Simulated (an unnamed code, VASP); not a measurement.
# Ni3P (Nickelphosphide) in two plane-wave programs, part 2 of 2

One calculation is typed for both programs; each brings its own data sets. How far apart do they land? The cell is taken from a series of runs on this material, whose earlier steps may have relaxed, scaled, displaced or heated it; both programs get it as it stands.

VASP 6.6.1 and the unnamed code.

So far: The structure; VASP: relaxation of cell and atoms, PBE.

## Step 3: unnamed code: relaxation of cell and atoms, PBE

Level of this step: the unnamed code beside VASP: Kohn-Sham DFT, plane waves, PBE (unnamed code).

The unnamed code runs on its default PAW (the set named soft_2) files.

The same cell, functional, mesh and smearing now go to the unnamed code.

The input, input.yaml:

```yaml
crystal:
  lattice:
    - [-4.47495, 4.47495, 2.1925]
    - [4.47495, -4.47495, 2.1925]
    - [4.47495, 4.47495, -2.1925]
  atoms:
    - { symbol: Ni, position: [0.3612, 0.3263, 0.1915] }
    - { symbol: Ni, position: [0.6737, 0.8652, 0.0349] }
    - { symbol: Ni, position: [0.1348, 0.1697, 0.8085] }
    - { symbol: Ni, position: [0.8303, 0.6388, 0.9651] }
    - { symbol: Ni, position: [0.003, 0.3371, 0.3961] }
    - { symbol: Ni, position: [0.6629, 0.059, 0.6659] }
    - { symbol: Ni, position: [0.941, 0.6069, 0.6039] }
    - { symbol: Ni, position: [0.3931, 0.997, 0.3341] }
    - { symbol: Ni, position: [0.9701, 0.9177, 0.3878] }
    - { symbol: Ni, position: [0.0823, 0.4701, 0.0524] }
    - { symbol: Ni, position: [0.5299, 0.5823, 0.6122] }
    - { symbol: Ni, position: [0.4177, 0.0299, 0.9476] }
    - { symbol: P, position: [0.5258, 0.7669, 0.3327] }
    - { symbol: P, position: [0.2331, 0.5658, 0.7589] }
    - { symbol: P, position: [0.4342, 0.1931, 0.6673] }
    - { symbol: P, position: [0.8069, 0.4742, 0.2411] }
kpoints:
  mp_grid: { grid: [8, 8, 8] }
hamiltonian:
  xc: pbe
scf:
  occupations: { method: gaussian, width: 0.1 }
output:
  forces: true
  stress: true
  eigenvalues: true
basis:
  ecutwfc: 420.0
relax:
  adjacent_minimum: "off"
  f_tol: 0.005
  max_steps: 60
  cell: { stress_tol: 0.03 }
```

On the command line:

```bash
dft run input.yaml --threads 8 --pin off --max-ram 16384MiB --backend cpu --events-out ev --progress --plain --runs-dir out
```

Numbers of over 12 decimals in the logs are rounded to 6 here.

The log of the run:

```text
Engine: dft, x86_64-unknown-linux-gnu
Pseudopotentials: kind: paw
Pseudopotential: Ni, paw, valence charge 18, recommended cutoff 420 eV (normal), Ni.paw
Pseudopotential: P, paw, valence charge 5, recommended cutoff 420 eV (normal), P.paw
Functional definition: PBE
  parameter kappa = 0.804
  parameter beta = 0.066725
  exchange = pbe_x(kappa = kappa, mu = beta*pi^2/3)
  correlation = pbe_c(beta = beta)
Crystal: 16 atoms, lattice volume = 175.621 Å³
Basis set: ecut = 420 eV, 3411 PW (Γ), exchange–correlation on 90×90×90 points (8 copies of the dense FFT grid, shifted against one another)
Bands: 142, of which v1, the nominal top of the filled ones, is band 118 counted from 1 (117 counted from 0)
Symmetry: 4 space group operations
Space group: I-4 (ITA 82), of the structure as read, at distance tolerance 5.6e-5 Å
k-points: 78 of 512 (time reversal used)
Non-local potential: Ni, projectors of the file, l = 0: 3, l = 1: 2, l = 2: 3, l = 3: 1
Non-local potential: P, projectors of the file, l = 0: 2, l = 1: 2, l = 2: 2
PAW form: soft (Blöchl's): semilocal exchange-correlation on the pseudo side does not see the compensation charge
PAW one-centre angular grid: Ni, 590 points (default); XC on 64 Gauss nodes
PAW one-centre angular grid: P, 110 points (default); XC on 64 Gauss nodes
Initial density: superposition of atomic densities (neutral atoms: chi_scale 0, normalization atom), corrected by the library's trained network
Initial wavefunctions: pseudopotential atomic-orbital guess
Functional: x = pbe(κ = 0.804, μ = 0.219515), c = pbe(β = 0.066725)
SCF iter   1: F=—  HF=-73106.527866 eV  |F-HF|=—  |Δ(HF+E_count)|=         —  Δρ=7.56e-3  dr2=6.93e-2  ethr=1.77e-3  ⟨swp⟩=5.0  Hψ=38919  notcnv=0  defer=164
preconditioner: auto → Kerker (q_TF=auto, 2.866 Å⁻¹)  [metal: Δε(μ)=0.004 eV  Ē_g=7.615 eV  σ=0.100 eV  W_gap=0.02  n_scr=58 (ndim 8)  ℏωp=33.2 eV  f_vac=0.000  D(μ)=8.74/eV (n_scr^D=78)]
SCF iter   2: F=—  HF=-73106.520798 eV  |F-HF|=—  |Δ(HF+E_count)|=   7.07e-3  Δρ=3.34e-3  dr2=1.81e-2  ethr=2.94e-5  ⟨swp⟩=2.0  Hψ=15031  notcnv=0  defer=350
SCF iter   3: F=—  HF=-73106.519776 eV  |F-HF|=—  |Δ(HF+E_count)|=   1.02e-3  Δρ=7.29e-4  dr2=2.33e-3  ethr=7.69e-6  ⟨swp⟩=1.0  Hψ=9848  notcnv=0  defer=350
SCF iter   4: F=—  HF=-73106.519650 eV  |F-HF|=—  |Δ(HF+E_count)|=   1.25e-4  Δρ=1.90e-4  dr2=1.61e-4  ethr=9.87e-7  ⟨swp⟩=1.3  Hψ=10986  notcnv=0  defer=350
SCF iter   5: F=—  HF=-73106.519634 eV  |F-HF|=—  |Δ(HF+E_count)|=   1.59e-5  Δρ=2.02e-4  dr2=7.40e-5  ethr=6.82e-8  ⟨swp⟩=2.0  Hψ=16908  notcnv=0  defer=350
SCF iter   6: F=—  HF=-73106.519619 eV  |F-HF|=—  |Δ(HF+E_count)|=   1.53e-5  Δρ=4.61e-5  dr2=5.52e-6  ethr=3.13e-8  ⟨swp⟩=2.0  Hψ=14037  notcnv=0  defer=350
SCF iter   7: F=—  HF=-73106.519619 eV  |F-HF|=—  |Δ(HF+E_count)|=   2.97e-7  Δρ=1.47e-5  dr2=6.74e-7  ethr=2.34e-9  ⟨swp⟩=2.1  Hψ=18024  notcnv=0  defer=350
SCF iter   8: F=-73106.519619 eV  HF=-73106.519619 eV  |F-HF|=4.83e-8  |Δ(HF+E_count)|=   6.80e-8  Δρ=4.55e-6  dr2=3.84e-8  ethr=4.24e-11  ⟨swp⟩=9.4  Hψ=53315  notcnv=0
SCF 1 converged in 8 iterations: F = -73106.519619 eV  dr2 = 3.84e-8
  greatest PAW one-centre occupation: 1.001 electrons in one spin orbital (limit 2), on the Ni atom at site 6 (counted from 0), in its partial waves of l = 1
relax step   1: F+E_penalty+E_count = -73106.51961861 eV  Δ(F+E_penalty+E_count) = +0.000e0 eV  max|allowed force component| = 3.036e-1 eV/Å  Δτ_max = 0.0000 Å  P = +0.641 GPa  Ω = 175.621 Å³  (8 SCF iters, dr2 threshold 1.00e-7 eV, accepted)
Crystal: 16 atoms, lattice volume = 175.628 Å³
Initial density: handed on by an earlier stage of this run
Initial wavefunctions: those handed on with the density
iter 1 solved again at ethr=4.63e-6 eV; its pass at ethr=3.10e-3 eV (dr2=1.09e-2 eV) is discarded
SCF iter   1: F=—  HF=-73106.550643 eV  |F-HF|=—  |Δ(HF+E_count)|=         —  Δρ=1.98e-3  dr2=9.92e-3  ethr=4.63e-6  ⟨swp⟩=2.0  Hψ=40547  notcnv=0
preconditioner: auto → Kerker (q_TF=auto, 2.866 Å⁻¹)  [metal: Δε(μ)=0.005 eV  Ē_g=7.608 eV  σ=0.100 eV  W_gap=0.03  n_scr=58 (ndim 8)  ℏωp=33.2 eV  f_vac=0.000  D(μ)=8.84/eV (n_scr^D=78)]
SCF iter   2: F=—  HF=-73106.548880 eV  |F-HF|=—  |Δ(HF+E_count)|=   1.76e-3  Δρ=1.11e-3  dr2=4.25e-3  ethr=4.20e-6  ⟨swp⟩=1.0  Hψ=11076  notcnv=0
SCF iter   3: F=—  HF=-73106.547595 eV  |F-HF|=—  |Δ(HF+E_count)|=   1.29e-3  Δρ=2.30e-4  dr2=1.22e-4  ethr=1.80e-6  ⟨swp⟩=2.0  Hψ=16209  notcnv=0
SCF iter   4: F=—  HF=-73106.547556 eV  |F-HF|=—  |Δ(HF+E_count)|=   3.85e-5  Δρ=1.28e-4  dr2=2.36e-5  ethr=5.17e-8  ⟨swp⟩=2.0  Hψ=15987  notcnv=0
SCF iter   5: F=—  HF=-73106.547552 eV  |F-HF|=—  |Δ(HF+E_count)|=   4.21e-6  Δρ=3.94e-5  dr2=1.97e-6  ethr=1.00e-8  ⟨swp⟩=2.0  Hψ=15277  notcnv=0
SCF iter   6: F=-73106.547551 eV  HF=-73106.547552 eV  |F-HF|=3.02e-7  |Δ(HF+E_count)|=   3.11e-7  Δρ=1.66e-5  dr2=3.49e-7  ethr=6.78e-10  ⟨swp⟩=5.4  Hψ=46764  notcnv=0
[...]
E_ewald      = -35294.490517
  E_smearing   = -0.043684  (= −TS)
  E_closure    = -0.000000  (closes the sum)
  Σ components = -73106.568787   (vs F -73106.568787, Δ=0.00e0)
--- Forces (eV/Å), atoms counted from 1 ---
  atom   1  Ni     0.00309224    -0.00088159    -0.00009670
  atom   2  Ni    -0.00088159    -0.00309224     0.00009670
  atom   3  Ni    -0.00309224     0.00088159    -0.00009670
  atom   4  Ni     0.00088159     0.00309224     0.00009670
  atom   5  Ni    -0.00039632    -0.00012482    -0.00044167
  atom   6  Ni    -0.00012482     0.00039632     0.00044167
  atom   7  Ni     0.00039632     0.00012482    -0.00044167
  atom   8  Ni     0.00012482    -0.00039632     0.00044167
  atom   9  Ni    -0.00105253    -0.00018703    -0.00002682
  atom  10  Ni    -0.00018703     0.00105253     0.00002682
  atom  11  Ni     0.00105253     0.00018703    -0.00002682
  atom  12  Ni     0.00018703    -0.00105253     0.00002682
  atom  13  P     -0.00080205     0.00089564     0.00031575
  atom  14  P      0.00089564     0.00080205    -0.00031575
  atom  15  P      0.00080205    -0.00089564     0.00031575
  atom  16  P     -0.00089564    -0.00080205    -0.00031575
  max |Σ_I F_I| component: 5.38e-17 eV/Å
--- Stress (GPa, compression-positive) ---
       -0.006064       0.000000       0.000000
       -0.000000      -0.006064       0.000000
        0.000000       0.000000      -0.001718
  P = ⅓ Tr σ = -0.0046 GPa (-0.046 kbar)
--- Band table (eV; the first three rows and the last of 78) ---
  k-point 0: bands = [... 114 lower, 17.0493, 17.5446, 17.5641, 17.5641, 17.9845, 17.9845, 18.2555, 18.3388, ... 20 higher]
  k-point 1: bands = [... 114 lower, 17.0825, 17.2544, 17.5779, 17.6954, 17.9267, 18.1216, 18.2499, 18.3440, ... 20 higher]
  k-point 2: bands = [... 114 lower, 17.0607, 17.1245, 17.4661, 17.6870, 17.9454, 18.1944, 18.3622, 18.4670, ... 20 higher]
  k-point 77: bands = [... 114 lower, 17.0838, 17.5389, 17.8233, 17.8233, 17.9197, 18.1639, 18.1820, 18.1820, ... 20 higher]
--- Relaxed structure (5 steps of the walk, 5 accepted, 1 SCFs on fresh bases) ---
  F+E_penalty+E_count = -73106.56878661 eV   max|allowed force component| = 3.092e-3 eV/Å   (the final SCF, on the basis selected at the relaxed cell)
  cell:  # Å, volume = 175.7702 Å³
    - [-4.479031, 4.479031, 2.190368]
    - [4.479031, -4.479031, 2.190368]
    - [4.479031, 4.479031, -2.190368]
  atoms:
    - { symbol: Ni, position: [0.354295, 0.319070, 0.189190] }
    - { symbol: Ni, position: [0.680930, 0.870120, 0.035225] }
    - { symbol: Ni, position: [0.129880, 0.165104, 0.810810] }
    - { symbol: Ni, position: [0.834896, 0.645705, 0.964775] }
    - { symbol: Ni, position: [0.00855504, 0.341486, 0.398194] }
    - { symbol: Ni, position: [0.658514, 0.056708, 0.667069] }
    - { symbol: Ni, position: [0.943292, 0.610361, 0.601806] }
    - { symbol: Ni, position: [0.389639, 0.991445, 0.332931] }
    - { symbol: Ni, position: [0.974546, 0.922001, 0.388617] }
    - { symbol: Ni, position: [0.077999, 0.466617, 0.052545] }
    - { symbol: Ni, position: [0.533383, 0.585928, 0.611383] }
    - { symbol: Ni, position: [0.414072, 0.025454, 0.947455] }
    - { symbol: P, position: [0.528877, 0.765704, 0.333914] }
    - { symbol: P, position: [0.234296, 0.568210, 0.763173] }
    - { symbol: P, position: [0.431790, 0.194963, 0.666086] }
    - { symbol: P, position: [0.805037, 0.471123, 0.236827] }
```

It took 3 min on 8 threads of Intel Xeon at 2.70GHz, shared host; peak memory 2.3 GiB.

## Step 4: Comparison

Known differences besides the potentials themselves: the data sets hold 236 valence electrons in the unnamed code (on its default PAW (the set named soft_2) files) and 140 in VASP; the cutoff is 420 eV in the unnamed code and 600 eV in VASP. Total energies have different zeros and are not compared.

Compared:

```tsv
quantity	unnamed code	VASP	difference
volume (Å³)	175.77	175.78	+0.00 %
edge a after relaxation, in the typed setting (Å)	6.702	6.703	-0.01 %
```

## Step 5: Outcome

| Quantity | Value |
| --- | --- |
| difference in edge a after relaxation, in the typed setting (relaxation of cell and atoms, PBE) | -0.010 % |

**Reading.** The difference in edge a after relaxation, in the typed setting is -0.010 % (relaxation of cell and atoms, PBE), within the 1.2 % picked in this series as the mark of a large difference, as far as the stopping tolerances let one tell. The data sets hold unlike numbers of valence electrons (236 in the unnamed code and 140 in VASP), so part of the differences may come from the potentials. How closely two codes agree says nothing of how well the functional describes the real material.

[Lines on the potential files, build, host, timing and source positions are cut from VASP's logs without a mark.]

[Logs are printed without paths, hosts, clocks, repeated set-up lines and the standing remarks that a program may print on its own settings, such as how far it seeks lower states.]

[Hosts, paths, dates, database ids (printed as entryN), source tags and the programs' standing remarks are cut or masked in the printed files.]

[VASP runs that did not converge can be left out without a line of their own.]
